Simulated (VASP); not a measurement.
# Cs2NaSbF6 (Fm-3m) in VASP: single point with PBEsol

Aim: the single point of Cs2NaSbF6 with PBEsol.

All numbers are computed with VASP 6.6.1; they aren't measurements. Logs are shortened: lines on timing, memory, paths and dates and some standing lists are left out, and cuts for length are marked.

### 1 The cell of the first run

Symmetry: Fm-3m, No. 225, cubic system. The conventional cell has a = 9.264 Å, b = 9.264 Å, c = 9.264 Å, α = 90.00°, β = 90.00°, γ = 90.00°. Cs (site symmetry -43m) has 12 F at 3.28 Å and 4 Na at 4.01 Å and 4 Sb at 4.01 Å within 4.3 Å. Na (site symmetry m-3m) has 6 F at 2.41 Å within 3.2 Å. Within 2.9 Å of Sb (site symmetry m-3m) lie 6 F at 2.23 Å. F (site symmetry 4mm) has 1 Sb at 2.23 Å and 1 Na at 2.41 Å within 2.9 Å.

### 2 Single point, PBEsol

INCAR reads:

```
SYSTEM = Cs2NaSbF6
  PREC = Accurate
  ENCUT = 600
  EDIFF = 1E-6
  ISMEAR = 0
  SIGMA = 0.01
  LREAL = .FALSE.
  LASPH = .TRUE.
  NELM = 120
  ALGO = Normal
  ISIF = 2
  LWAVE = .FALSE.
  LCHARG = .FALSE.
  GGA = PS
  NBANDS = 47
  ISYM = 0
  GGA_COMPAT = .FALSE.
```

KPOINTS reads:

```
Automatic mesh
0
Gamma
  4 4 4
  0.5 0.5 0.5
```

POSCAR reads:

```
Cs2NaSbF6
1.0
    0.0000000000      4.6320370000      4.6320370000
    4.6320370000      0.0000000000      4.6320370000
    4.6320370000      4.6320370000      0.0000000000
Cs Na Sb F
2 1 1 6
Direct
    0.7500000000      0.7500000000      0.7500000000
    0.2500000000      0.2500000000      0.2500000000
    0.5000000000      0.5000000000      0.5000000000
    0.0000000000      0.0000000000      0.0000000000
    0.7597790000      0.2402210000      0.2402210000
    0.2402210000      0.2402210000      0.7597790000
    0.7597790000      0.7597790000      0.2402210000
    0.2402210000      0.7597790000      0.2402210000
    0.7597790000      0.2402210000      0.7597790000
    0.2402210000      0.7597790000      0.7597790000
```

Potentials or basis: VASP PAW PBE potentials, release 64 (Cs_sv, Na_pv, Sb, F).

Launch:

```
$ cat potpaw_PBE.64/Cs_sv/POTCAR potpaw_PBE.64/Na_pv/POTCAR potpaw_PBE.64/Sb/POTCAR potpaw_PBE.64/F/POTCAR > POTCAR
$ mpirun -np 1 vasp_std > vasp.out
```

OUTCAR:

```text
SYSTEM = Cs2NaSbF6
   PREC = Accurate
   ENCUT = 600
   EDIFF = 1E-6
   ISMEAR = 0
   LREAL = .FALSE.
   LASPH = .TRUE.
   NELM = 120
   ISIF = 2
   GGA = PS
   ISYM = 0

 ion  position               nearest neighbor table
   1  0.750  0.750  0.750-
   2  0.250  0.250  0.250-
   3  0.500  0.500  0.500-
   4  0.000  0.000  0.000-   5 2.23   6 2.23   7 2.23   8 2.23   9 2.23  10 2.23
   5  0.760  0.240  0.240-   4 2.23
   6  0.240  0.240  0.760-   4 2.23
   7  0.760  0.760  0.240-   4 2.23
   8  0.240  0.760  0.240-   4 2.23
   9  0.760  0.240  0.760-   4 2.23
  10  0.240  0.760  0.760-   4 2.23

IMPORTANT INFORMATION: All symmetrisations will be switched off!
NOSYMM: (Re-)initialisation of all symmetry stuff for point group C_1.

----------------------------------------------------------------------------------------

                                     Primitive cell

  volume of cell :     198.7678

  direct lattice vectors                    reciprocal lattice vectors
     0.000000000  4.632037000  4.632037000    -0.107943870  0.107943870  0.107943870
     4.632037000  0.000000000  4.632037000     0.107943870 -0.107943870  0.107943870
     4.632037000  4.632037000  0.000000000     0.107943870  0.107943870 -0.107943870

  length of vectors
     6.550689547  6.550689547  6.550689547     0.186964267  0.186964267  0.186964267

  position of ions in fractional coordinates (direct lattice)
     0.750000000  0.750000000  0.750000000
     0.250000000  0.250000000  0.250000000
     0.500000000  0.500000000  0.500000000
     0.000000000  0.000000000  0.000000000
     0.759779000  0.240221000  0.240221000
     0.240221000  0.240221000  0.759779000
     0.759779000  0.759779000  0.240221000
     0.240221000  0.759779000  0.240221000
     0.759779000  0.240221000  0.759779000
     0.240221000  0.759779000  0.759779000

  ion indices of the primitive-cell ions
   primitive index   ion index
                 1           1
                 2           2
                 3           3
                 4           4
                 5           5
                 6           6
                 7           7
                 8           8
                 9           9
                10          10

----------------------------------------------------------------------------------------

 KPOINTS: Automatic mesh

Automatic generation of k-mesh.
 Grid dimensions read from file:
 generate k-points for:    4    4    4

 Generating k-lattice:

  Cartesian coordinates                     Fractional coordinates (reciprocal lattice)
    -0.026985968  0.026985968  0.026985968     0.250000000  0.000000000  0.000000000
     0.026985968 -0.026985968  0.026985968     0.000000000  0.250000000  0.000000000
     0.026985968  0.026985968 -0.026985968     0.000000000  0.000000000  0.250000000

  Length of vectors
     0.046741067  0.046741067  0.046741067

  Shift w.r.t. Gamma in fractional coordinates (k-lattice)
     0.500000000  0.500000000  0.500000000

 Subroutine IBZKPT returns following result:
 ===========================================

 Found    128 irreducible k-points:

 Following reciprocal coordinates:
            Coordinates               Weight
  0.125000  0.125000  0.125000      2.000000
  0.125000  0.000000  0.000000      2.000000
  0.000000  0.000000 -0.125000      2.000000
  0.000000  0.125000  0.000000      2.000000
  0.375000  0.125000  0.125000      2.000000
  0.125000  0.375000  0.125000      2.000000
[... 16 lines left out ...]
  0.000000  0.500000 -0.125000      2.000000
  0.500000  0.000000 -0.125000      2.000000
 [... further k-points ...]
   k-points           NKPTS =    128   k-points in BZ     NKDIM =    128   number of bands    NBANDS=     47
   number of dos      NEDOS =    301   number of ions     NIONS =     10
   total plane-waves  NPLWV = 157464
   dimension x,y,z NGX =    54 NGY =   54 NGZ =   54
   dimension x,y,z NGXF=   108 NGYF=  108 NGZF=  108
   ions per type =               2   1   1   6
   NGX,Y,Z   is equivalent  to a cutoff of  13.70, 13.70, 13.70 a.u.
   NGXF,Y,Z  is equivalent  to a cutoff of  27.41, 27.41, 27.41 a.u.
 SYSTEM =  Cs2NaSbF6
   PREC   = accura    normal or accurate (medium, high low for compatibility)
   ISTART =      0    job   : 0-new  1-cont  2-samecut
   ICHARG =      2    charge: 1-file 2-atom 10-const
   ISPIN  =      1    spin polarized calculation?
   LNONCOLLINEAR =      F non collinear calculations
   LSORBIT =      F    spin-orbit coupling
   LASPH  =      T    aspherical Exc in radial PAW
   ENCUT  =  600.0 eV  44.10 Ry    6.64 a.u.  13.08 13.08 13.08*2*pi/ulx,y,z
   NELM   =    120;   NELMIN=  2; NELMDL= -5     # of ELM steps
   EDIFF  = 0.1E-05   stopping-criterion for ELM
   LREAL  =      F    real-space projection
   EDIFFG = 0.1E-04   stopping-criterion for IOM
   NSW    =      0    number of steps for IOM
   IBRION =     -1    ionic relax: 0-MD 1-quasi-New 2-CG
   NFREE  =      0    steps in history (QN), initial steepest desc. (CG)
   ISIF   =      2    stress and relaxation
   ISYM   =      0    0-nonsym 1-usesym 2-fastsym
   POTIM  = 0.5000    time-step for ionic-motion
   TEBEG  =    0.0;   TEEND  =   0.0 temperature during run
   PSTRESS=    0.0 pullay stress
   NELECT =      72.0000    total number of electrons
   NUPDOWN=      -1.0000    fix difference up-down
   EMIN   =  10.00;   EMAX   =-10.00  energy-range for DOS
   EFERMI =   0.00;   METHOD = LEGACY
   ISMEAR =     0;   SIGMA  =   0.01  broadening in eV -4-tet -1-fermi 0-gaus
   EFERMI_NEDOS =   21; number of points for ismear=-14 and -15
   IALGO  =     38    algorithm
   IMIX   =      4    mixing-type and parameters
     AMIX     =   0.40;   BMIX     =  1.00
     AMIX_MAG =   1.60;   BMIX_MAG =  1.00
  volume/ion in A,a.u.               =      19.88       134.14
  Fermi-wavevector in a.u.,A,eV,Ry     =   1.166999  2.205307 18.529578  1.361886
  Thomas-Fermi vector in A             =   2.303504
   LORBIT       =      0    0 simple, 1 ext, 2 COOP (PROOUT), +10 PAW based schemes
   GGA     = PS    functional components
   LHFCALC =     F    Hartree Fock is set to
   AEXX    =    0.0000 exact exchange contribution
   IVDW    =     0    specifies the selected vdW correction
   LEPSILON=     F    determine dielectric tensor
   LRPA    =     F    only Hartree local field effects (RPA)
 non-spin polarized calculation
 Gauss-broadening in eV      SIGMA  =   0.01
  energy-cutoff  :      600.00
  volume of cell :      198.77
 maximum number of plane-waves:      6649
 NGX is ok and might be reduce to    54
   NGX = 27   NGY = 27   NGZ = 27

 number of electron      71.9999983 magnetization

 Free energy of the ion-electron system (eV)
  ---------------------------------------------------
  ext. energy  EPLUGINS =         0.00000000
  ---------------------------------------------------
  free energy    TOTEN  =       -45.88334606 eV

  energy without entropy =      -45.88334606  energy(sigma->0) =      -45.88334606

 E-fermi :   0.6066     XC(G=0):  -8.8753

 val. band max:        0.5211457962   @ k =   0.5000  -0.2500   0.3750
 cond. band min:       4.7053182159   @ k =   0.0000   0.0000  -0.3750
 fundamental gap:      4.1841724197
 Fermi energy:         0.6065900969

 k-point     1 :       0.1250    0.1250    0.1250
  band No.  band energies     occupation
      1     -21.2431      2.00000
      2     -21.0787      2.00000
      3     -21.0787      2.00000
      4     -21.0684      2.00000
      5     -20.7852      2.00000
      6     -20.7852      2.00000
[... 39 lines left out ...]
     46       8.9690      0.00000
     47       8.9696      0.00000

 k-point     2 :       0.1250    0.0000    0.0000
  band No.  band energies     occupation
      1     -21.2431      2.00000
      2     -21.0787      2.00000
      3     -21.0787      2.00000
      4     -21.0684      2.00000
      5     -20.7852      2.00000
      6     -20.7852      2.00000
[... 39 lines left out ...]
     46       8.9690      0.00000
     47       8.9693      0.00000

 k-point     3 :       0.0000    0.0000   -0.1250
  band No.  band energies     occupation
      1     -21.2431      2.00000
      2     -21.0787      2.00000
      3     -21.0787      2.00000
      4     -21.0684      2.00000
      5     -20.7852      2.00000
      6     -20.7852      2.00000
[... 39 lines left out ...]
     46       8.9690      0.00000
     47       8.9738      0.00000

 k-point     4 :       0.0000    0.1250    0.0000
  band No.  band energies     occupation
      1     -21.2431      2.00000
      2     -21.0787      2.00000
      3     -21.0787      2.00000
      4     -21.0684      2.00000
      5     -20.7852      2.00000
      6     -20.7852      2.00000
[... 939 lines left out ...]
     46       8.6181      0.00000
     47       8.8008      0.00000

 k-point    23 :       0.0000    0.5000   -0.1250
  band No.  band energies     occupation
      1     -21.2576      2.00000
      2     -21.0413      2.00000
      3     -21.0333      2.00000
      4     -20.9482      2.00000
      5     -20.9057      2.00000
      6     -20.8701      2.00000
[... 39 lines left out ...]
     46       8.6181      0.00000
     47       8.8008      0.00000

 k-point    24 :       0.5000    0.0000   -0.1250
  band No.  band energies     occupation
      1     -21.2576      2.00000
      2     -21.0413      2.00000
      3     -21.0334      2.00000
      4     -20.9482      2.00000
      5     -20.9057      2.00000
      6     -20.8701      2.00000
[... 39 lines left out ...]
     46       8.6181      0.00000
     47       8.8006      0.00000

 [... further k-points ...]

------------------------ aborting loop because EDIFF is reached ----------------------------------------

  FORCE on cell =-STRESS in cart. coord.  units (eV):
  Direction    XX          YY          ZZ          XY          YZ          ZX
  --------------------------------------------------------------------------------------
  -------------------------------------------------------------------------------------
  Total       -3.1221704     -3.1220957     -3.1221263     -0.0000079     -0.0000082     -0.0000063
  in kB      -25.1664017    -25.1658001    -25.1660462     -0.0000633     -0.0000661     -0.0000508
  external PRESSURE =     -25.1660827 kB  Pullay stress =       0.0000000 kB

 VOLUME and BASIS-vectors are now :
 -----------------------------------------------------------------------------
  energy-cutoff  :      600.00
  volume of cell :      198.77
      direct lattice vectors                 reciprocal lattice vectors
     0.000000000  4.632037000  4.632037000    -0.107943870  0.107943870  0.107943870
     4.632037000  0.000000000  4.632037000     0.107943870 -0.107943870  0.107943870
     4.632037000  4.632037000  0.000000000     0.107943870  0.107943870 -0.107943870

 POSITION                                       TOTAL-FORCE (eV/Angst)
 -----------------------------------------------------------------------------------
      6.94806      6.94806      6.94806         0.000001      0.000001      0.000000
      2.31602      2.31602      2.31602        -0.000001     -0.000001     -0.000002
      4.63204      4.63204      4.63204        -0.000005      0.000000     -0.000004
      0.00000      0.00000      0.00000        -0.000007      0.000001     -0.000006
      2.22543      4.63204      4.63204        -0.168916      0.000000     -0.000002
      4.63204      4.63204      2.22543        -0.000002     -0.000001     -0.168935
      4.63204      4.63204      7.03865        -0.000004      0.000001      0.168956
      4.63204      2.22543      4.63204        -0.000002     -0.168965     -0.000003
      4.63204      7.03865      4.63204         0.000000      0.168963     -0.000001
      7.03865      4.63204      4.63204         0.168936     -0.000000     -0.000003
 -----------------------------------------------------------------------------------
    total drift:                                0.000011     -0.000001      0.000009

  FREE ENERGIE OF THE ION-ELECTRON SYSTEM (eV)
  ---------------------------------------------------
  free  energy   TOTEN  =       -45.8833460587 eV

  energy  without entropy=      -45.8833460587  energy(sigma->0) =      -45.88334606
```

It took 22 min on 1 thread of Intel Xeon Platinum 8488C (Sapphire Rapids), shared host; peak memory 1.3 GiB.

Results:

```
Free energy            : -45.8833 eV
Pressure               : -2.5 GPa
Largest force          : 0.169 eV/Å
Band gap on the k mesh : 4.18 eV (least direct gap 4.33 eV)
```

Forces on the atoms (eV/Å):
```
Cs   0.000  0.000  0.000
Cs   0.000  0.000  0.000
Na   0.000  0.000  0.000
Sb   0.000  0.000  0.000
F   -0.169  0.000  0.000
F    0.000  0.000 -0.169
F    0.000  0.000  0.169
F    0.000 -0.169  0.000
F    0.000  0.169  0.000
F    0.169  0.000  0.000
```

Levels at points of the mesh, in eV from the valence-band top:
| k point | band 34 | band 35 | band 36 | band 37 | band 38 | band 39 |
| --- | --- | --- | --- | --- | --- | --- |
| (0.12, 0.12, 0.12) | -2.42 | -2.42 | -0.53 | 4.19 | 4.30 | 4.30 |

Caveat: the PAW data sets were made with another functional, which shifts forces and pressure a little; spin-orbit coupling is left out, which moves the levels of the heavy elements; a shifted mesh leaves out Γ, where band edges can lie.
